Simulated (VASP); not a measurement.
A run of VASP 6.6.1 is set up as follows.

File INCAR:

```
ALGO = Normal
EDIFF = 1E-8
ENCUT = 520
GGA = PS
ISIF = 2
ISMEAR = -1
LASPH = T
LCHARG = F
LEFG = T
LREAL = F
LWAVE = F
NBANDS = 33
NELM = 60
PREC = Accurate
SIGMA = 0.05
```

Contents of KPOINTS:

```
k-points
0
Gamma
  8 8 8
```

The input POSCAR:

```
LaTl3
1.0
    4.8931219348      0.0000000000      0.0000000000
    0.0000000000      4.8931219348      0.0000000000
    0.0000000000      0.0000000000      4.8931219348
La Tl
1 3
Direct
    0.0000000000      0.0000000000      0.0000000000
    0.0000000000      0.5000000000      0.5000000000
    0.5000000000      0.0000000000      0.5000000000
    0.5000000000      0.5000000000      0.0000000000
```

Potentials or basis: VASP PAW PBE potentials, release 64 (La, Tl_d).

The run is started by

```console
$ cat potpaw_PBE.64/La/POTCAR potpaw_PBE.64/Tl_d/POTCAR > POTCAR
$ mpirun -np 1 vasp_std > vasp.out
```

**Question.** What does it give for the band gap on the k mesh?

**Answer.** Zero (bands 25 and 26 overlap by 1.46 eV).

**Question.** What does it give for the pressure?

**Answer.** -2.9 GPa.

Electric field gradients, principal values (V/Å²):
| atom | least | middle | greatest (by size) |
| --- | --- | --- | --- |
| 1 La | 0.000 | 0.000 | 0.000 |
| 2 Tl | -126.550 | -126.550 | 253.099 |
| 3 Tl | -126.550 | -126.550 | 253.099 |
| 4 Tl | -126.550 | -126.550 | 253.099 |

Caveat: without QUAD_EFG the Cq values of the log hold for a quadrupole moment of 1 mb, not for the nuclei; the PAW data sets were made with another functional, which shifts forces and pressure a little; spin-orbit coupling is left out, which moves the levels of the heavy elements.

Run time: the VASP run behind this (4 atoms in its input) took 3.3 min (wall time) on one MPI rank of Intel Xeon 8259CL. The host was shared with other jobs.
